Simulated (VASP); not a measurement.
# SnPt3 (Pm-3m) in VASP: notebook, part 2 of 2

VASP 6.6.1.

### Step 3. Relaxation of volume and atoms at fixed shape, r2SCAN

This run uses another cell than the first one, of 16.00 Å³/atom.

The input, POSCAR:

```
SnPt3
1.0
    4.0000000000      0.0000000000      0.0000000000
    0.0000000000      4.0000000000      0.0000000000
    0.0000000000      0.0000000000      4.0000000000
Sn Pt
1 3
Direct
    0.0000000000      0.0000000000      0.0000000000
    0.0000000000      0.5000000000      0.5000000000
    0.5000000000      0.0000000000      0.5000000000
    0.5000000000      0.5000000000      0.0000000000
```

The input, INCAR.step1:

```
  PREC = Accurate
  ENCUT = 600
  ISMEAR = -1
  SIGMA = 0.05
  LREAL = False
  LASPH = True
  NELM = 100
  GGA = PE
  ALGO = Normal
  EDIFF = 1E-4
  LWAVE = True
  LCHARG = False
```

The input, INCAR.step2:

```
  PREC = Accurate
  ENCUT = 600
  EDIFF = 1E-6
  ISMEAR = -1
  SIGMA = 0.05
  LREAL = False
  LASPH = True
  NELM = 100
  ALGO = Normal
  ISIF = 8
  LWAVE = False
  LCHARG = False
  METAGGA = R2SCAN
  LMIXTAU = True
  IBRION = 2
  NSW = 60
  EDIFFG = -0.01
  ISTART = 1
```

The input, KPOINTS:

```
Automatic mesh
0
Gamma
  6 6 6
```

Potentials or basis: VASP PAW PBE potentials, release 64 (Sn_d, Pt).

Run with:

```bash
$ cat potpaw_PBE.64/Sn_d/POTCAR potpaw_PBE.64/Pt/POTCAR > POTCAR
$ cp INCAR.step1 INCAR
$ mpirun -np 1 vasp_std > vasp.out
$ cp INCAR.step2 INCAR
$ mpirun -np 1 vasp_std > vasp.out
```

OUTCAR:

```text
PREC = Accurate
   ENCUT = 600
   EDIFF = 1E-6
   ISMEAR = -1
   LREAL = False
   LASPH = True
   NELM = 100
   ISIF = 8
   METAGGA = R2SCAN
   IBRION = 2
   NSW = 60
   EDIFFG = -0.01
   ISTART = 1

 ion  position               nearest neighbor table
   1  0.000  0.000  0.000-   2 2.83   3 2.83   4 2.83   2 2.83   3 2.83   2 2.83   4 2.83   2 2.83
                             3 2.83   4 2.83   3 2.83   4 2.83
   2  0.000  0.500  0.500-   1 2.83   3 2.83   4 2.83   1 2.83   4 2.83   1 2.83   3 2.83   1 2.83
                             3 2.83   4 2.83   4 2.83   3 2.83
   3  0.500  0.000  0.500-   1 2.83   2 2.83   4 2.83   1 2.83   4 2.83   2 2.83   4 2.83   4 2.83
                             1 2.83   2 2.83   1 2.83   2 2.83
   4  0.500  0.500  0.000-   1 2.83   2 2.83   3 2.83   2 2.83   3 2.83   1 2.83   3 2.83   3 2.83
                             1 2.83   2 2.83   2 2.83   1 2.83

  LATTYP: Found a simple cubic cell.
 ALAT       =     4.0000000000

  Lattice vectors:

 A1 = (   4.0000000000,   0.0000000000,   0.0000000000)
 A2 = (   0.0000000000,   4.0000000000,   0.0000000000)
 A3 = (   0.0000000000,   0.0000000000,   4.0000000000)

Analysis of symmetry for initial positions (statically):
=====================================================================
 Subroutine PRICEL returns:
 Original cell was already a primitive cell.

 Routine SETGRP: Setting up the symmetry group for a
 simple cubic supercell.

 Subroutine GETGRP returns: Found 48 space group operations
 (whereof 48 operations were pure point group operations)
 out of a pool of 48 trial point group operations.

The static configuration has the point symmetry O_h .

Analysis of symmetry for dynamics (positions and initial velocities):
=====================================================================
 Subroutine PRICEL returns:
 Original cell was already a primitive cell.

 Routine SETGRP: Setting up the symmetry group for a
 simple cubic supercell.

 Subroutine GETGRP returns: Found 48 space group operations
 (whereof 48 operations were pure point group operations)
 out of a pool of 48 trial point group operations.

The dynamic configuration has the point symmetry O_h .

 Subroutine INISYM returns: Found 48 space group operations
 (whereof 48 operations are pure point group operations),
 and found     1 'primitive' translations

----------------------------------------------------------------------------------------

                                     Primitive cell

  volume of cell :      64.0000

  direct lattice vectors                    reciprocal lattice vectors
     4.000000000  0.000000000  0.000000000     0.250000000  0.000000000  0.000000000
     0.000000000  4.000000000  0.000000000     0.000000000  0.250000000  0.000000000
     0.000000000  0.000000000  4.000000000     0.000000000  0.000000000  0.250000000

  length of vectors
     4.000000000  4.000000000  4.000000000     0.250000000  0.250000000  0.250000000

  position of ions in fractional coordinates (direct lattice)
     0.000000000  0.000000000  0.000000000
     0.000000000  0.500000000  0.500000000
     0.500000000  0.000000000  0.500000000
     0.500000000  0.500000000  0.000000000

  ion indices of the primitive-cell ions
   primitive index   ion index
                 1           1
                 2           2
                 3           3
                 4           4

----------------------------------------------------------------------------------------

 KPOINTS: Automatic mesh

Automatic generation of k-mesh.
 Grid dimensions read from file:
 generate k-points for:    6    6    6

 Generating k-lattice:

  Cartesian coordinates                     Fractional coordinates (reciprocal lattice)
     0.041666667  0.000000000  0.000000000     0.166666667  0.000000000  0.000000000
     0.000000000  0.041666667  0.000000000     0.000000000  0.166666667  0.000000000
     0.000000000  0.000000000  0.041666667     0.000000000  0.000000000  0.166666667

  Length of vectors
     0.041666667  0.041666667  0.041666667

  Shift w.r.t. Gamma in fractional coordinates (k-lattice)
     0.000000000  0.000000000  0.000000000

 Subroutine IBZKPT returns following result:
 ===========================================

 Found     20 irreducible k-points:

 Following reciprocal coordinates:
            Coordinates               Weight
  0.000000  0.000000  0.000000      1.000000
  0.166667  0.000000  0.000000      6.000000
  0.333333  0.000000  0.000000      6.000000
  0.500000  0.000000  0.000000      3.000000
  0.166667  0.166667  0.000000     12.000000
  0.333333  0.166667  0.000000     24.000000
[... 12 lines left out ...]
  0.500000  0.500000  0.333333      6.000000
  0.500000  0.500000  0.500000      1.000000
   k-points           NKPTS =     20   k-points in BZ     NKDIM =     20   number of bands    NBANDS=     26
   number of dos      NEDOS =    301   number of ions     NIONS =      4
   total plane-waves  NPLWV =  32768
   dimension x,y,z NGX =    32 NGY =   32 NGZ =   32
   dimension x,y,z NGXF=    64 NGYF=   64 NGZF=   64
   ions per type =               1   3
   NGX,Y,Z   is equivalent  to a cutoff of  13.30, 13.30, 13.30 a.u.
   NGXF,Y,Z  is equivalent  to a cutoff of  26.60, 26.60, 26.60 a.u.
 SYSTEM =  unknown system
   PREC   = accura    normal or accurate (medium, high low for compatibility)
   ISTART =      1    job   : 0-new  1-cont  2-samecut
   ICHARG =      0    charge: 1-file 2-atom 10-const
   ISPIN  =      1    spin polarized calculation?
   LNONCOLLINEAR =      F non collinear calculations
   LSORBIT =      F    spin-orbit coupling
   LASPH  =      T    aspherical Exc in radial PAW
   ENCUT  =  600.0 eV  44.10 Ry    6.64 a.u.   7.99  7.99  7.99*2*pi/ulx,y,z
   NELM   =    100;   NELMIN=  2; NELMDL=  0     # of ELM steps
   EDIFF  = 0.1E-05   stopping-criterion for ELM
   LREAL  =      F    real-space projection
   EDIFFG = -.1E-01   stopping-criterion for IOM
   NSW    =     60    number of steps for IOM
   IBRION =      2    ionic relax: 0-MD 1-quasi-New 2-CG
   NFREE  =      1    steps in history (QN), initial steepest desc. (CG)
   ISIF   =      8    stress and relaxation
   ISYM   =      2    0-nonsym 1-usesym 2-fastsym
   POTIM  = 0.5000    time-step for ionic-motion
   TEBEG  =    0.0;   TEEND  =   0.0 temperature during run
   PSTRESS=    0.0 pullay stress
   NELECT =      44.0000    total number of electrons
   NUPDOWN=      -1.0000    fix difference up-down
   EMIN   =  10.00;   EMAX   =-10.00  energy-range for DOS
   EFERMI =   0.00;   METHOD = LEGACY
   ISMEAR =    -1;   SIGMA  =   0.05  broadening in eV -4-tet -1-fermi 0-gaus
   EFERMI_NEDOS =   21; number of points for ismear=-14 and -15
   IALGO  =     38    algorithm
   IMIX   =      4    mixing-type and parameters
     AMIX     =   0.40;   BMIX     =  1.00
     AMIX_MAG =   1.60;   BMIX_MAG =  1.00
  volume/ion in A,a.u.               =      16.00       107.97
  Fermi-wavevector in a.u.,A,eV,Ry     =   1.444882  2.730431 28.404667  2.087684
  Thomas-Fermi vector in A             =   2.563127
   LORBIT       =      0    0 simple, 1 ext, 2 COOP (PROOUT), +10 PAW based schemes
   METAGGA = R2SCAN    functional components
   LHFCALC =     F    Hartree Fock is set to
   AEXX    =    0.0000 exact exchange contribution
   IVDW    =     0    specifies the selected vdW correction
   LEPSILON=     F    determine dielectric tensor
   LRPA    =     F    only Hartree local field effects (RPA)
 conjugate gradient relaxation of ions
 non-spin polarized calculation
  energy-cutoff  :      600.00
  volume of cell :       64.00
 maximum number of plane-waves:      2176
 NGX is ok and might be reduce to    32
   NGX = 15   NGY = 15   NGZ = 15

--------------------------------------- Ionic step        1  -------------------------------------------

 number of electron      44.0000016 magnetization

 Free energy of the ion-electron system (eV)
  ---------------------------------------------------
  ext. energy  EPLUGINS =         0.00000000
  ---------------------------------------------------
  free energy    TOTEN  =      -180.79565693 eV

  energy without entropy =     -180.78843069  energy(sigma->0) =     -180.79204381

------------------------ aborting loop because EDIFF is reached ----------------------------------------

  FORCE on cell =-STRESS in cart. coord.  units (eV):
  Direction    XX          YY          ZZ          XY          YZ          ZX
  --------------------------------------------------------------------------------------
  -------------------------------------------------------------------------------------
  Total        2.1013751      2.1013751      2.1013751      0.0000000     -0.0000000      0.0000000
  in kB       52.6058691     52.6058691     52.6058691      0.0000000     -0.0000000      0.0000000
  external PRESSURE =      52.6058691 kB  Pullay stress =       0.0000000 kB
[... 61 lines left out ...]
  energy  without entropy=     -180.6898646671  energy(sigma->0) =     -180.69417654

--------------------------------------- Ionic step        3  -------------------------------------------

 number of electron      44.0000021 magnetization

 Free energy of the ion-electron system (eV)
  ---------------------------------------------------
  ext. energy  EPLUGINS =         0.00000000
  ---------------------------------------------------
  free energy    TOTEN  =      -180.81854361 eV

  energy without entropy =     -180.81088732  energy(sigma->0) =     -180.81471546

 E-fermi :  11.4691     XC(G=0): -14.1184

 val. band max:       11.3914407792   @ k =   0.5000   0.5000   0.3333
 cond. band min:      11.5262950341   @ k =   0.0000   0.0000   0.0000
 fundamental gap:      0.1348542549
 Fermi energy:        11.4690807070

 k-point     1 :       0.0000    0.0000    0.0000
  band No.  band energies     occupation
      1     -11.3112      2.00000
      2     -11.3112      2.00000
      3     -11.3008      2.00000
      4     -11.3008      2.00000
      5     -11.3008      2.00000
      6      -0.8024      2.00000
[... 600 lines left out ...]
  FREE ENERGIE OF THE ION-ELECTRON SYSTEM (eV)
  ---------------------------------------------------
  free  energy   TOTEN  =      -180.8185436067 eV

  energy  without entropy=     -180.8108873222  energy(sigma->0) =     -180.81471546

 reached required accuracy - stopping structural energy minimisation
```

It took 4.3 min on 1 thread of Intel Xeon Platinum 8259CL at 2.50GHz (Skylake/Cascade Lake), shared host; peak memory 0.22 GiB.

What came out:

```
Free energy                           : -180.8185 eV
Relaxed volume                        : 16.37 Å³/atom
Relaxed cell                          : a = 4.030 Å, b = 4.030 Å, c = 4.030 Å, α = 90.00°, β = 90.00°, γ = 90.00°
Space group after relaxing (to 0.1 Å) : Pm-3m (No. 221)
Energy gained by relaxing             : 5.7 meV/atom
Ionic steps                           : 3
Pressure after relaxing               : -0.1 GPa
Band gap on the k mesh                : zero (bands 22 and 23 overlap by 0.48 eV)
```

The path:
```csv
step,energy change (eV),largest force (eV/Å),pressure (GPa),volume (Å³)
1,0.0000,0.0000,5.26,64.00
2,0.0972,0.0000,-10.20,68.99
3,-0.0229,0.0000,-0.08,65.46
```

Final structure:
```cif
data_structure
_symmetry_space_group_name_H-M 'P 1'
_symmetry_Int_Tables_number 1
_cell_length_a 4.0302
_cell_length_b 4.0302
_cell_length_c 4.0302
_cell_angle_alpha 90.000
_cell_angle_beta 90.000
_cell_angle_gamma 90.000
_cell_volume 65.46
loop_
_atom_site_label
_atom_site_type_symbol
_atom_site_fract_x
_atom_site_fract_y
_atom_site_fract_z
_atom_site_occupancy
Sn1 Sn 0.00000 0.00000 0.00000 1
Pt1 Pt 0.00000 0.50000 0.50000 1
Pt2 Pt 0.50000 0.00000 0.50000 1
Pt3 Pt 0.50000 0.50000 0.00000 1
```

Caveat: the PAW data sets were made with another functional, which shifts forces and pressure a little; spin-orbit coupling is left out, which moves the levels of the heavy elements.

The gap in the log of VASP goes by the Fermi energy; the results here count the filled bands.